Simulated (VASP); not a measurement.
# Nd3Hf (I4/mmm) in VASP: reference runs

How does Nd3Hf come out in PBE? The cell is run as given.

Everything below comes from runs of VASP 6.6.1. Logs are shortened: lines on timing, memory, paths and dates and some standing lists are left out, and cuts for length are marked.

### 1 The structure

It takes space group I4/mmm (No. 139, tetragonal). The conventional cell has a = 5.008 Å, b = 5.008 Å, c = 9.928 Å, α = 90.00°, β = 90.00°, γ = 90.00°. Hf (site symmetry 4/mmm) has 12 Nd at 3.53 to 3.54 Å as nearest neighbours. Nd (site symmetry 4/mmm) is surrounded by 8 Nd at 3.53 Å and 4 Hf at 3.54 Å. Nd (site symmetry -4m2) is surrounded by 4 Hf at 3.53 Å and 8 Nd at 3.53 to 3.54 Å.

The cell comes from a database or a generator and needn't be the stable form of this composition.

### 2 Single point, PBE, collinear spin, ferromagnetic start

Contents of INCAR:

```
PREC     = Accurate       # precision mode
ENCUT    = 520            # plane-wave cutoff, eV
EDIFF    = 1E-7           # SCF threshold, eV
ISMEAR   = -1             # smearing method
SIGMA    = 0.05           # smearing width, eV
LREAL    = F              # projectors in reciprocal space
LASPH    = T              # aspherical terms in the spheres
NELM     = 120            # most SCF steps
ALGO     = Normal         # electronic algorithm
ISIF     = 2              # what is computed and relaxed
LWAVE    = F              # write WAVECAR
LCHARG   = F              # write CHGCAR
ISPIN    = 2              # spin polarisation
MAGMOM   = 0 3 3 3        # initial moments
LORBIT   = 11             # projections on sites
LMAXMIX  = 6              # l up to which the mixer works
GGA      = PE             # functional
NBANDS   = 38             # bands
```

Contents of KPOINTS:

```
regular mesh
0
Gamma
  8 8 8
```

Contents of POSCAR:

```
Nd3Hf
1.0
   -2.5042410000      2.5042410000      4.9639420000
    2.5042410000     -2.5042410000      4.9639420000
    2.5042410000      2.5042410000     -4.9639420000
Hf Nd
1 3
Direct
    0.0000000000      0.0000000000      0.0000000000
    0.5000000000      0.5000000000      0.0000000000
    0.2500000000      0.7500000000      0.5000000000
    0.7500000000      0.2500000000      0.5000000000
```

Potentials or basis: VASP PAW PBE potentials, release 64 (Hf_pv, Nd).

Run with:

```bash
$ cat potpaw_PBE.64/Hf_pv/POTCAR potpaw_PBE.64/Nd/POTCAR > POTCAR
$ mpirun -np 1 vasp_std > vasp.out
```

OUTCAR:

```text
PREC = Accurate
   ENCUT = 520
   EDIFF = 1E-7
   ISMEAR = -1
   LREAL = F
   LASPH = T
   NELM = 120
   ISIF = 2
   ISPIN = 2
   LORBIT = 11
   GGA = PE

 ion  position               nearest neighbor table
   1  0.000  0.000  0.000-   4 3.53   3 3.53   3 3.53   4 3.53   3 3.53   4 3.53   4 3.53   3 3.53
                             2 3.54   2 3.54   2 3.54   2 3.54
   2  0.500  0.500  0.000-   3 3.53   4 3.53   3 3.53   4 3.53   3 3.53   4 3.53   3 3.53   4 3.53
                             1 3.54   1 3.54   1 3.54   1 3.54
   3  0.250  0.750  0.500-   1 3.53   2 3.53   1 3.53   2 3.53   1 3.53   2 3.53   1 3.53   2 3.53
                             4 3.54   4 3.54   4 3.54   4 3.54
   4  0.750  0.250  0.500-   2 3.53   1 3.53   1 3.53   2 3.53   1 3.53   2 3.53   2 3.53   1 3.53
                             3 3.54   3 3.54   3 3.54   3 3.54

  LATTYP: Found a body centered tetragonal cell.
 ALAT       =     5.0084820000
 C/A-ratio  =     1.9822141719

  Lattice vectors:

 A1 = (  -2.5042410000,   2.5042410000,   4.9639420000)
 A2 = (   2.5042410000,  -2.5042410000,   4.9639420000)
 A3 = (   2.5042410000,   2.5042410000,  -4.9639420000)

Analysis of symmetry for initial positions (statically):
=====================================================================
 Subroutine PRICEL returns:
 Original cell was already a primitive cell.

 Routine SETGRP: Setting up the symmetry group for a
 body centered tetragonal supercell.

 Subroutine GETGRP returns: Found 16 space group operations
 (whereof 16 operations were pure point group operations)
 out of a pool of 16 trial point group operations.

The static configuration has the point symmetry D_4h.

Analysis of symmetry for dynamics (positions and initial velocities):
=====================================================================
 Subroutine PRICEL returns:
 Original cell was already a primitive cell.

 Routine SETGRP: Setting up the symmetry group for a
 body centered tetragonal supercell.

 Subroutine GETGRP returns: Found 16 space group operations
 (whereof 16 operations were pure point group operations)
 out of a pool of 16 trial point group operations.

The dynamic configuration has the point symmetry D_4h.

Analysis of structural, dynamic, and magnetic symmetry:
=====================================================================
 Subroutine PRICEL returns:
 Original cell was already a primitive cell.

 Routine SETGRP: Setting up the symmetry group for a
 body centered tetragonal supercell.

 Subroutine GETGRP returns: Found 16 space group operations
 (whereof 16 operations were pure point group operations)
 out of a pool of 16 trial point group operations.

The overall configuration has the point symmetry D_4h.

 Subroutine INISYM returns: Found 16 space group operations
 (whereof 16 operations are pure point group operations),
 and found     1 'primitive' translations

----------------------------------------------------------------------------------------

                                     Primitive cell

  volume of cell :     124.5199

  direct lattice vectors                    reciprocal lattice vectors
    -2.504241000  2.504241000  4.963942000     0.000000000  0.199661295  0.100726398
     2.504241000 -2.504241000  4.963942000     0.199661295  0.000000000  0.100726398
     2.504241000  2.504241000 -4.963942000     0.199661295  0.199661295  0.000000000

  length of vectors
     6.097800108  6.097800108  6.097800108     0.223630141  0.223630141  0.282363711

  position of ions in fractional coordinates (direct lattice)
     0.000000000  0.000000000  0.000000000
     0.500000000  0.500000000  0.000000000
     0.250000000  0.750000000  0.500000000
     0.750000000  0.250000000  0.500000000

  ion indices of the primitive-cell ions
   primitive index   ion index
                 1           1
                 2           2
                 3           3
                 4           4

----------------------------------------------------------------------------------------

 KPOINTS: regular mesh

Automatic generation of k-mesh.
 Grid dimensions read from file:
 generate k-points for:    8    8    8

 Generating k-lattice:

  Cartesian coordinates                     Fractional coordinates (reciprocal lattice)
     0.000000000  0.024957662  0.012590800     0.125000000  0.000000000  0.000000000
     0.024957662  0.000000000  0.012590800     0.000000000  0.125000000  0.000000000
     0.024957662  0.024957662  0.000000000     0.000000000  0.000000000  0.125000000

  Length of vectors
     0.027953768  0.027953768  0.035295464

  Shift w.r.t. Gamma in fractional coordinates (k-lattice)
     0.000000000  0.000000000  0.000000000

 Subroutine IBZKPT returns following result:
 ===========================================

 Found     59 irreducible k-points:

 Following reciprocal coordinates:
            Coordinates               Weight
  0.000000  0.000000  0.000000      1.000000
  0.125000 -0.000000  0.000000      8.000000
  0.250000 -0.000000  0.000000      8.000000
  0.375000 -0.000000  0.000000      8.000000
  0.500000 -0.000000  0.000000      4.000000
  0.125000  0.125000  0.000000      8.000000
[... 16 lines left out ...]
  0.250000  0.125000  0.125000     16.000000
  0.375000  0.125000  0.125000      8.000000
 [... further k-points ...]
   k-points           NKPTS =     59   k-points in BZ     NKDIM =     59   number of bands    NBANDS=     38
   number of dos      NEDOS =    301   number of ions     NIONS =      4
   total plane-waves  NPLWV = 110592
   dimension x,y,z NGX =    48 NGY =   48 NGZ =   48
   dimension x,y,z NGXF=    96 NGYF=   96 NGZF=   96
   ions per type =               1   3
   NGX,Y,Z   is equivalent  to a cutoff of  13.09, 13.09, 13.09 a.u.
   NGXF,Y,Z  is equivalent  to a cutoff of  26.17, 26.17, 26.17 a.u.
 SYSTEM =  unknown system
   PREC   = accura    normal or accurate (medium, high low for compatibility)
   ISTART =      0    job   : 0-new  1-cont  2-samecut
   ICHARG =      2    charge: 1-file 2-atom 10-const
   ISPIN  =      2    spin polarized calculation?
   LNONCOLLINEAR =      F non collinear calculations
   LSORBIT =      F    spin-orbit coupling
   LASPH  =      T    aspherical Exc in radial PAW
   ENCUT  =  520.0 eV  38.22 Ry    6.18 a.u.  11.34 11.34 11.34*2*pi/ulx,y,z
   NELM   =    120;   NELMIN=  2; NELMDL= -5     # of ELM steps
   EDIFF  = 0.1E-06   stopping-criterion for ELM
   LREAL  =      F    real-space projection
   EDIFFG = 0.1E-05   stopping-criterion for IOM
   NSW    =      0    number of steps for IOM
   IBRION =     -1    ionic relax: 0-MD 1-quasi-New 2-CG
   NFREE  =      0    steps in history (QN), initial steepest desc. (CG)
   ISIF   =      2    stress and relaxation
   ISYM   =      2    0-nonsym 1-usesym 2-fastsym
   POTIM  = 0.5000    time-step for ionic-motion
   TEBEG  =    0.0;   TEEND  =   0.0 temperature during run
   PSTRESS=    0.0 pullay stress
   NELECT =      52.0000    total number of electrons
   NUPDOWN=      -1.0000    fix difference up-down
   EMIN   =  10.00;   EMAX   =-10.00  energy-range for DOS
   EFERMI =   0.00;   METHOD = LEGACY
   ISMEAR =    -1;   SIGMA  =   0.05  broadening in eV -4-tet -1-fermi 0-gaus
   EFERMI_NEDOS =   21; number of points for ismear=-14 and -15
   IALGO  =     38    algorithm
   IMIX   =      4    mixing-type and parameters
     AMIX     =   0.40;   BMIX     =  1.00
     AMIX_MAG =   1.60;   BMIX_MAG =  1.00
  volume/ion in A,a.u.               =      31.13       210.08
  Fermi-wavevector in a.u.,A,eV,Ry     =   1.223666  2.312394 20.372806  1.497359
  Thomas-Fermi vector in A             =   2.358769
   LORBIT       =     11    0 simple, 1 ext, 2 COOP (PROOUT), +10 PAW based schemes
   GGA     = PE    functional components
   LHFCALC =     F    Hartree Fock is set to
   AEXX    =    0.0000 exact exchange contribution
   IVDW    =     0    specifies the selected vdW correction
   LEPSILON=     F    determine dielectric tensor
   LRPA    =     F    only Hartree local field effects (RPA)
 spin polarized calculation
  energy-cutoff  :      520.00
  volume of cell :      124.52
 maximum number of plane-waves:      3411
 NGX is ok and might be reduce to    48
   NGX = 23   NGY = 23   NGZ = 23

 number of electron      51.9999999 magnetization       9.9286379

 number of electron      51.9999998 magnetization      11.5688796

 Free energy of the ion-electron system (eV)
  ---------------------------------------------------
  ext. energy  EPLUGINS =         0.00000000
  ---------------------------------------------------
  free energy    TOTEN  =       -28.40091071 eV

  energy without entropy =      -28.21517723  energy(sigma->0) =      -28.30804397

 E-fermi :   4.6964     XC(G=0): -10.2066

 val. band max:        4.6954890015   @ k =  -0.2500   0.1250  -0.0000
 cond. band min:       4.6965260227   @ k =   0.1250   0.1250   0.1250
 fundamental gap:      0.0010370213
 Fermi energy:         4.6964139896

 spin component 1

 k-point     1 :       0.0000    0.0000    0.0000
  band No.  band energies     occupation
      1     -32.5742      1.00000
      2     -32.3716      1.00000
      3     -32.3705      1.00000
      4     -26.4483      1.00000
      5     -26.4483      1.00000
      6     -26.4349      1.00000
[... 30 lines left out ...]
     37       4.8620      0.03518
     38       5.1240      0.00019

 k-point     2 :       0.1250   -0.0000    0.0000
  band No.  band energies     occupation
      1     -32.5659      1.00000
      2     -32.3759      1.00000
      3     -32.3746      1.00000
      4     -26.4483      1.00000
      5     -26.4482      1.00000
      6     -26.4347      1.00000
[... 30 lines left out ...]
     37       4.8834      0.02320
     38       5.1213      0.00020
[... 859 lines left out ...]
     37       4.9689      0.00428
     38       5.0801      0.00046

 k-point    24 :       0.3750    0.1250    0.1250
  band No.  band energies     occupation
      1     -32.4753      1.00000
      2     -32.4361      1.00000
      3     -32.4051      1.00000
      4     -26.4491      1.00000
      5     -26.4489      1.00000
      6     -26.4341      1.00000
[... 30 lines left out ...]
     37       4.9897      0.00283
     38       5.1026      0.00030

 [... further k-points ...]

 spin component 2

 k-point     1 :       0.0000    0.0000    0.0000
  band No.  band energies     occupation
      1     -31.0007      1.00000
      2     -30.7841      1.00000
      3     -30.7680      1.00000
      4     -26.4128      1.00000
      5     -26.4128      1.00000
      6     -26.4041      1.00000
[... 30 lines left out ...]
     37       6.9651      0.00000
     38       7.0730      0.00000

 k-point     2 :       0.1250   -0.0000    0.0000
  band No.  band energies     occupation
      1     -30.9919      1.00000
      2     -30.7878      1.00000
      3     -30.7735      1.00000
      4     -26.4128      1.00000
      5     -26.4127      1.00000
      6     -26.4040      1.00000
[... 30 lines left out ...]
     37       7.0266      0.00000
     38       7.0332      0.00000
[... 859 lines left out ...]
     37       6.9916      0.00000
     38       7.0544      0.00000

 k-point    24 :       0.3750    0.1250    0.1250
  band No.  band energies     occupation
      1     -30.8984      1.00000
      2     -30.8403      1.00000
      3     -30.8150      1.00000
      4     -26.4133      1.00000
      5     -26.4132      1.00000
      6     -26.4033      1.00000
[... 30 lines left out ...]
     37       6.9773      0.00000
     38       7.0482      0.00000

 [... further k-points ...]

------------------------ aborting loop because EDIFF is reached ----------------------------------------

  FORCE on cell =-STRESS in cart. coord.  units (eV):
  Direction    XX          YY          ZZ          XY          YZ          ZX
  --------------------------------------------------------------------------------------
  -------------------------------------------------------------------------------------
  Total       -1.2329343     -1.2329343     -1.3844475      0.0000000     -0.0000000     -0.0000000
  in kB      -15.8639588    -15.8639588    -17.8134541      0.0000000     -0.0000000     -0.0000000
  external PRESSURE =     -16.5137906 kB  Pullay stress =       0.0000000 kB

 VOLUME and BASIS-vectors are now :
 -----------------------------------------------------------------------------
  energy-cutoff  :      520.00
  volume of cell :      124.52
      direct lattice vectors                 reciprocal lattice vectors
    -2.504241000  2.504241000  4.963942000     0.000000000  0.199661295  0.100726398
     2.504241000 -2.504241000  4.963942000     0.199661295  0.000000000  0.100726398
     2.504241000  2.504241000 -4.963942000     0.199661295  0.199661295  0.000000000

 POSITION                                       TOTAL-FORCE (eV/Angst)
 -----------------------------------------------------------------------------------
      0.00000      0.00000      0.00000         0.000000     -0.000000     -0.000000
      0.00000      0.00000      4.96394         0.000000     -0.000000     -0.000000
      2.50424      0.00000      2.48197         0.000000     -0.000000     -0.000000
      0.00000      2.50424      2.48197        -0.000000      0.000000      0.000000
 -----------------------------------------------------------------------------------
    total drift:                                0.000000     -0.000000      0.000000

  FREE ENERGIE OF THE ION-ELECTRON SYSTEM (eV)
  ---------------------------------------------------
  free  energy   TOTEN  =       -28.4009107095 eV

  energy  without entropy=      -28.2151772288  energy(sigma->0) =      -28.30804397

 total charge

# of ion       s       p       d       f       tot
--------------------------------------------------
    1        0.416   6.193   1.411   0.000   8.020
    2        2.024   5.360   0.578   3.253  11.214
    3        2.025   5.354   0.588   3.235  11.202
    4        2.025   5.354   0.588   3.235  11.202
--------------------------------------------------
tot          6.489  22.261   3.165   9.724  41.639

 magnetization (x)

# of ion       s       p       d       f       tot
--------------------------------------------------
    1       -0.009   0.052   0.057   0.000   0.100
    2       -0.003  -0.100   0.117   3.202   3.216
    3       -0.006  -0.093   0.138   3.188   3.227
    4       -0.006  -0.093   0.138   3.188   3.227
--------------------------------------------------
tot         -0.024  -0.234   0.451   9.579   9.771
```

Run time: 56 min. Hardware: 1 thread of Intel Xeon 6975P-C (Granite Rapids), shared host; peak memory 0.71 GiB.

Results:

```yaml
Free_energy: -28.4009 eV
Pressure: -1.7 GPa
Band_gap_on_the_k_mesh: none (metal or under the smearing width)
Net_moment: 11.57 μB per cell
Site_moments: Hf +0.10; Nd +3.22, +3.23 μB
Valence_electrons_inside_the_program's_atomic_spheres: Hf 8.02; Nd 11.21, 11.20
```

Levels at points of the mesh, in eV from the Fermi level:
Spin up:
```tsv
k point	band 28	band 29	band 30	band 31	band 32	band 33	band 34	band 35	band 36	band 37
(0.00, 0.00, 0.00)	-0.21	-0.19	-0.19	-0.17	-0.17	-0.03	-0.03	0.11	0.17	0.17
(0.50, 0.00, 0.00)	-0.20	-0.20	-0.17	-0.14	-0.03	0.07	0.10	0.18	0.21	0.22
(0.50, 0.50, 0.00)	-0.30	-0.18	-0.11	-0.08	0.08	0.11	0.13	0.25	0.26	0.32
(0.50, 0.50, 0.50)	-0.42	-0.23	-0.08	-0.06	-0.06	-0.01	-0.01	0.07	0.20	0.28
```
Spin down:
```tsv
k point	band 17	band 18	band 19	band 20	band 21	band 22	band 23	band 24
(0.00, 0.00, 0.00)	-1.80	-1.01	-0.66	-0.56	0.61	0.61	0.65	0.65
(0.50, 0.00, 0.00)	-1.35	-0.35	-0.22	0.04	0.19	0.21	0.38	0.64
(0.50, 0.50, 0.00)	-1.39	-0.66	-0.49	0.40	0.50	0.55	0.82	1.28
(0.50, 0.50, 0.50)	-1.74	-1.64	-1.59	-0.96	-0.96	-0.26	0.39	1.34
```

Caveat: the magnetic or orbital state may not be the lowest; without U or exact exchange the f levels are misplaced, which can close gaps and shift moments and volumes.
